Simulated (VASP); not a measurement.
# LaRu2 (Fd-3m) in VASP: a series of runs

One crystal, LaRu2, is run at these levels: r2SCAN; tasks: single point.

Everything below comes from runs of VASP 6.6.1. Logs are shortened: lines on timing, memory, paths and dates and some standing lists are left out, and cuts for length are marked.

## (1) The structure

The structure is cubic, space group Fd-3m (No. 227). The conventional cell has a = 7.791 Å, b = 7.791 Å, c = 7.791 Å, α = 90.00°, β = 90.00°, γ = 90.00°. Around Ru (site symmetry -3m) lie 6 Ru at 2.75 Å. La (site symmetry -43m) is surrounded by 12 Ru at 3.23 Å and 4 La at 3.37 Å.

## (2) Single point, r2SCAN

POSCAR

```
LaRu2
1.0
    0.0000000000      3.8955128800      3.8955128800
    3.8955128800      0.0000000000      3.8955128800
    3.8955128800      3.8955128800      0.0000000000
Ru La
4 2
Direct
    0.6250000000      0.6250000000      0.6250000000
    0.1250000000      0.6250000000      0.6250000000
    0.6250000000      0.6250000000      0.1250000000
    0.6250000000      0.1250000000      0.6250000000
    0.0000000000      0.0000000000      0.0000000000
    0.2500000000      0.2500000000      0.2500000000
```

INCAR.step1

```
SYSTEM = LaRu2
  PREC = Accurate
  ENCUT = 520
  ISMEAR = 0
  SIGMA = 0.0422
  LREAL = .False.
  LASPH = .True.
  NELM = 100
  NBANDS = 48
  GGA = PE
  ALGO = Normal
  EDIFF = 1E-4
  LWAVE = .True.
  LCHARG = .False.
```

INCAR.step2

```
SYSTEM = LaRu2
  PREC = Accurate
  ENCUT = 520
  EDIFF = 1E-7
  ISMEAR = 0
  SIGMA = 0.0422
  LREAL = .False.
  LASPH = .True.
  NELM = 100
  ALGO = Normal
  ISIF = 2
  LWAVE = .False.
  LCHARG = .False.
  METAGGA = R2SCAN
  LMIXTAU = .True.
  NBANDS = 48
  ISTART = 1
```

KPOINTS

```
Automatic mesh
0
Gamma
  4 4 4
  0 0 0
```

Potentials or basis: VASP PAW PBE potentials, release 64 (Ru_pv, La).

On the command line:

```bash
> cat potpaw_PBE.64/Ru_pv/POTCAR potpaw_PBE.64/La/POTCAR > POTCAR
> cp INCAR.step1 INCAR
> mpirun -np 1 vasp_std > vasp.out
> cp INCAR.step2 INCAR
> mpirun -np 1 vasp_std > vasp.out
```

OUTCAR:

```text
SYSTEM = LaRu2
   PREC = Accurate
   ENCUT = 520
   EDIFF = 1E-7
   ISMEAR = 0
   LREAL = .False.
   LASPH = .True.
   NELM = 100
   ISIF = 2
   METAGGA = R2SCAN
   ISTART = 1

 ion  position               nearest neighbor table
   1  0.625  0.625  0.625-   2 2.75   3 2.75   4 2.75   3 2.75   4 2.75   2 2.75   6 3.23   5 3.23
                             6 3.23   5 3.23   6 3.23   5 3.23
   2  0.125  0.625  0.625-   1 2.75   3 2.75   4 2.75   1 2.75   3 2.75   4 2.75   5 3.23   6 3.23
                             5 3.23   6 3.23   6 3.23   5 3.23
   3  0.625  0.625  0.125-   1 2.75   1 2.75   2 2.75   4 2.75   4 2.75   2 2.75   6 3.23   5 3.23
                             6 3.23   5 3.23   6 3.23   5 3.23
   4  0.625  0.125  0.625-   1 2.75   3 2.75   1 2.75   2 2.75   3 2.75   2 2.75   6 3.23   5 3.23
                             6 3.23   5 3.23   6 3.23   5 3.23
   5  0.000  0.000  0.000-   3 3.23   4 3.23   2 3.23   3 3.23   2 3.23   4 3.23   1 3.23   1 3.23
                             1 3.23   3 3.23   2 3.23   4 3.23   6 3.37   6 3.37   6 3.37   6 3.37
   6  0.250  0.250  0.250-   2 3.23   4 3.23   2 3.23   3 3.23   3 3.23   4 3.23   1 3.23   1 3.23
                             1 3.23   3 3.23   4 3.23   2 3.23   5 3.37   5 3.37   5 3.37   5 3.37

  LATTYP: Found a face centered cubic cell.
 ALAT       =     7.7910257600

  Lattice vectors:

 A1 = (   0.0000000000,   3.8955128800,   3.8955128800)
 A2 = (   3.8955128800,   0.0000000000,   3.8955128800)
 A3 = (   3.8955128800,   3.8955128800,   0.0000000000)

Analysis of symmetry for initial positions (statically):
=====================================================================
 Subroutine PRICEL returns:
 Original cell was already a primitive cell.

 Routine SETGRP: Setting up the symmetry group for a
 face centered cubic supercell.

 Subroutine GETGRP returns: Found 48 space group operations
 (whereof 24 operations were pure point group operations)
 out of a pool of 48 trial point group operations.

The static configuration has the point symmetry T_d .
 The point group associated with its full space group is O_h .

Analysis of symmetry for dynamics (positions and initial velocities):
=====================================================================
 Subroutine PRICEL returns:
 Original cell was already a primitive cell.

 Routine SETGRP: Setting up the symmetry group for a
 face centered cubic supercell.

 Subroutine GETGRP returns: Found 48 space group operations
 (whereof 24 operations were pure point group operations)
 out of a pool of 48 trial point group operations.

The dynamic configuration has the point symmetry T_d .
 The point group associated with its full space group is O_h .

 Subroutine INISYM returns: Found 48 space group operations
 (whereof 24 operations are pure point group operations),
 and found     1 'primitive' translations

----------------------------------------------------------------------------------------

                                     Primitive cell

  volume of cell :     118.2290

  direct lattice vectors                    reciprocal lattice vectors
     0.000000000  3.895512880  3.895512880    -0.128352804  0.128352804  0.128352804
     3.895512880  0.000000000  3.895512880     0.128352804 -0.128352804  0.128352804
     3.895512880  3.895512880  0.000000000     0.128352804  0.128352804 -0.128352804

  length of vectors
     5.509087147  5.509087147  5.509087147     0.222313577  0.222313577  0.222313577

  position of ions in fractional coordinates (direct lattice)
     0.625000000  0.625000000  0.625000000
     0.125000000  0.625000000  0.625000000
     0.625000000  0.625000000  0.125000000
     0.625000000  0.125000000  0.625000000
     0.000000000  0.000000000  0.000000000
     0.250000000  0.250000000  0.250000000

  ion indices of the primitive-cell ions
   primitive index   ion index
                 1           1
                 2           2
                 3           3
                 4           4
                 5           5
                 6           6

----------------------------------------------------------------------------------------

 KPOINTS: Automatic mesh

Automatic generation of k-mesh.
 Grid dimensions read from file:
 generate k-points for:    4    4    4

 Generating k-lattice:

  Cartesian coordinates                     Fractional coordinates (reciprocal lattice)
    -0.032088201  0.032088201  0.032088201     0.250000000  0.000000000  0.000000000
     0.032088201 -0.032088201  0.032088201     0.000000000  0.250000000  0.000000000
     0.032088201  0.032088201 -0.032088201     0.000000000  0.000000000  0.250000000

  Length of vectors
     0.055578394  0.055578394  0.055578394

  Shift w.r.t. Gamma in fractional coordinates (k-lattice)
     0.000000000  0.000000000  0.000000000

 Subroutine IBZKPT returns following result:
 ===========================================

 Found      8 irreducible k-points:

 Following reciprocal coordinates:
            Coordinates               Weight
  0.000000  0.000000  0.000000      1.000000
  0.250000  0.000000  0.000000      8.000000
  0.500000  0.000000  0.000000      4.000000
  0.250000  0.250000  0.000000      6.000000
  0.500000  0.250000  0.000000     24.000000
 -0.250000  0.250000  0.000000     12.000000
  0.500000  0.500000  0.000000      3.000000
 -0.250000  0.500000  0.250000      6.000000
   k-points           NKPTS =      8   k-points in BZ     NKDIM =      8   number of bands    NBANDS=     48
   number of dos      NEDOS =    301   number of ions     NIONS =      6
   total plane-waves  NPLWV =  74088
   dimension x,y,z NGX =    42 NGY =   42 NGZ =   42
   dimension x,y,z NGXF=    84 NGYF=   84 NGZF=   84
   ions per type =               4   2
   NGX,Y,Z   is equivalent  to a cutoff of  12.67, 12.67, 12.67 a.u.
   NGXF,Y,Z  is equivalent  to a cutoff of  25.35, 25.35, 25.35 a.u.
 SYSTEM =  LaRu2
   PREC   = accura    normal or accurate (medium, high low for compatibility)
   ISTART =      1    job   : 0-new  1-cont  2-samecut
   ICHARG =      0    charge: 1-file 2-atom 10-const
   ISPIN  =      1    spin polarized calculation?
   LNONCOLLINEAR =      F non collinear calculations
   LSORBIT =      F    spin-orbit coupling
   LASPH  =      T    aspherical Exc in radial PAW
   ENCUT  =  520.0 eV  38.22 Ry    6.18 a.u.  10.24 10.24 10.24*2*pi/ulx,y,z
   NELM   =    100;   NELMIN=  2; NELMDL=  0     # of ELM steps
   EDIFF  = 0.1E-06   stopping-criterion for ELM
   LREAL  =      F    real-space projection
   EDIFFG = 0.1E-05   stopping-criterion for IOM
   NSW    =      0    number of steps for IOM
   IBRION =     -1    ionic relax: 0-MD 1-quasi-New 2-CG
   NFREE  =      0    steps in history (QN), initial steepest desc. (CG)
   ISIF   =      2    stress and relaxation
   ISYM   =      2    0-nonsym 1-usesym 2-fastsym
   POTIM  = 0.5000    time-step for ionic-motion
   TEBEG  =    0.0;   TEEND  =   0.0 temperature during run
   PSTRESS=    0.0 pullay stress
   NELECT =      78.0000    total number of electrons
   NUPDOWN=      -1.0000    fix difference up-down
   EMIN   =  10.00;   EMAX   =-10.00  energy-range for DOS
   EFERMI =   0.00;   METHOD = LEGACY
   ISMEAR =     0;   SIGMA  =   0.04  broadening in eV -4-tet -1-fermi 0-gaus
   EFERMI_NEDOS =   21; number of points for ismear=-14 and -15
   IALGO  =     38    algorithm
   IMIX   =      4    mixing-type and parameters
     AMIX     =   0.40;   BMIX     =  1.00
     AMIX_MAG =   1.60;   BMIX_MAG =  1.00
  volume/ion in A,a.u.               =      19.70       132.97
  Fermi-wavevector in a.u.,A,eV,Ry     =   1.425165  2.693171 27.634717  2.031094
  Thomas-Fermi vector in A             =   2.545578
   LORBIT       =      0    0 simple, 1 ext, 2 COOP (PROOUT), +10 PAW based schemes
   METAGGA = R2SCAN    functional components
   LHFCALC =     F    Hartree Fock is set to
   AEXX    =    0.0000 exact exchange contribution
   IVDW    =     0    specifies the selected vdW correction
   LEPSILON=     F    determine dielectric tensor
   LRPA    =     F    only Hartree local field effects (RPA)
 non-spin polarized calculation
 Gauss-broadening in eV      SIGMA  =   0.04
  energy-cutoff  :      520.00
  volume of cell :      118.23
 maximum number of plane-waves:      3218
 NGX is ok and might be reduce to    42
   NGX = 21   NGY = 21   NGZ = 21

 number of electron      78.0000000 magnetization

 Free energy of the ion-electron system (eV)
  ---------------------------------------------------
  ext. energy  EPLUGINS =         0.00000000
  ---------------------------------------------------
  free energy    TOTEN  =      -161.67544690 eV

  energy without entropy =     -161.65972020  energy(sigma->0) =     -161.66758355

 E-fermi :  10.3717     XC(G=0): -12.9896

 val. band max:       10.3297480995   @ k =   0.2500   0.2500   0.0000
 cond. band min:      10.3840043282   @ k =   0.2500   0.2500   0.0000
 fundamental gap:      0.0542562287
 Fermi energy:        10.3717027942

 k-point     1 :       0.0000    0.0000    0.0000
  band No.  band energies     occupation
      1     -33.7223      2.00000
      2     -33.2648      2.00000
      3     -33.2648      2.00000
      4     -33.2648      2.00000
      5     -33.0807      2.00000
      6     -33.0807      2.00000
[... 40 lines left out ...]
     47      12.6919      0.00000
     48      13.3957      0.00000

 k-point     2 :       0.2500    0.0000    0.0000
  band No.  band energies     occupation
      1     -33.6590      2.00000
      2     -33.2590      2.00000
      3     -33.2388      2.00000
      4     -33.2388      2.00000
      5     -33.0625      2.00000
      6     -33.0625      2.00000
[... 40 lines left out ...]
     47      12.6981      0.00000
     48      13.3984      0.00000

 k-point     3 :       0.5000    0.0000    0.0000
  band No.  band energies     occupation
      1     -33.5822      2.00000
      2     -33.2431      2.00000
      3     -33.2129      2.00000
      4     -33.2129      2.00000
      5     -33.0469      2.00000
      6     -32.9986      2.00000
[... 244 lines left out ...]
     47      13.3144      0.00000
     48      13.3144      0.00000

 k-point     8 :      -0.2500    0.5000    0.2500
  band No.  band energies     occupation
      1     -33.4259      2.00000
      2     -33.4259      2.00000
      3     -33.1472      2.00000
      4     -33.1472      2.00000
      5     -33.0454      2.00000
      6     -33.0454      2.00000
[... 40 lines left out ...]
     47      13.1018      0.00000
     48      13.1018      0.00000

------------------------ aborting loop because EDIFF is reached ----------------------------------------

  FORCE on cell =-STRESS in cart. coord.  units (eV):
  Direction    XX          YY          ZZ          XY          YZ          ZX
  --------------------------------------------------------------------------------------
  -------------------------------------------------------------------------------------
  Total       -4.5727287     -4.5727287     -4.5727287     -0.0000000      0.0000000      0.0000000
  in kB      -61.9672307    -61.9672307    -61.9672307     -0.0000000      0.0000000      0.0000000
  external PRESSURE =     -61.9672307 kB  Pullay stress =       0.0000000 kB

 VOLUME and BASIS-vectors are now :
 -----------------------------------------------------------------------------
  energy-cutoff  :      520.00
  volume of cell :      118.23
      direct lattice vectors                 reciprocal lattice vectors
     0.000000000  3.895512880  3.895512880    -0.128352804  0.128352804  0.128352804
     3.895512880  0.000000000  3.895512880     0.128352804 -0.128352804  0.128352804
     3.895512880  3.895512880  0.000000000     0.128352804  0.128352804 -0.128352804

 POSITION                                       TOTAL-FORCE (eV/Angst)
 -----------------------------------------------------------------------------------
      4.86939      4.86939      4.86939         0.000000      0.000000      0.000000
      4.86939      2.92163      2.92163         0.000000      0.000000      0.000000
      2.92163      2.92163      4.86939         0.000000      0.000000      0.000000
      2.92163      4.86939      2.92163         0.000000      0.000000      0.000000
      0.00000      0.00000      0.00000        -0.000000     -0.000000      0.000000
      1.94776      1.94776      1.94776         0.000000      0.000000     -0.000000
 -----------------------------------------------------------------------------------
    total drift:                                0.000000      0.000000      0.000000

  FREE ENERGIE OF THE ION-ELECTRON SYSTEM (eV)
  ---------------------------------------------------
  free  energy   TOTEN  =      -161.6754468998 eV

  energy  without entropy=     -161.6597201965  energy(sigma->0) =     -161.66758355
```

Run time: 3.3 min. Hardware: 1 thread of Intel Xeon Platinum 8559C (Emerald Rapids), shared host; peak memory 0.3 GiB.

Results:

| Quantity | Value |
| --- | --- |
| Free energy | -161.6754 eV |
| Pressure | -6.2 GPa |
| Band gap on the k mesh | none (metal or under the smearing width) |

Caveat: the PAW data sets were made with another functional, which shifts forces and pressure a little. Spin-orbit coupling is left out, which matters for the levels of La.

(Continued in part 2 of 2.)
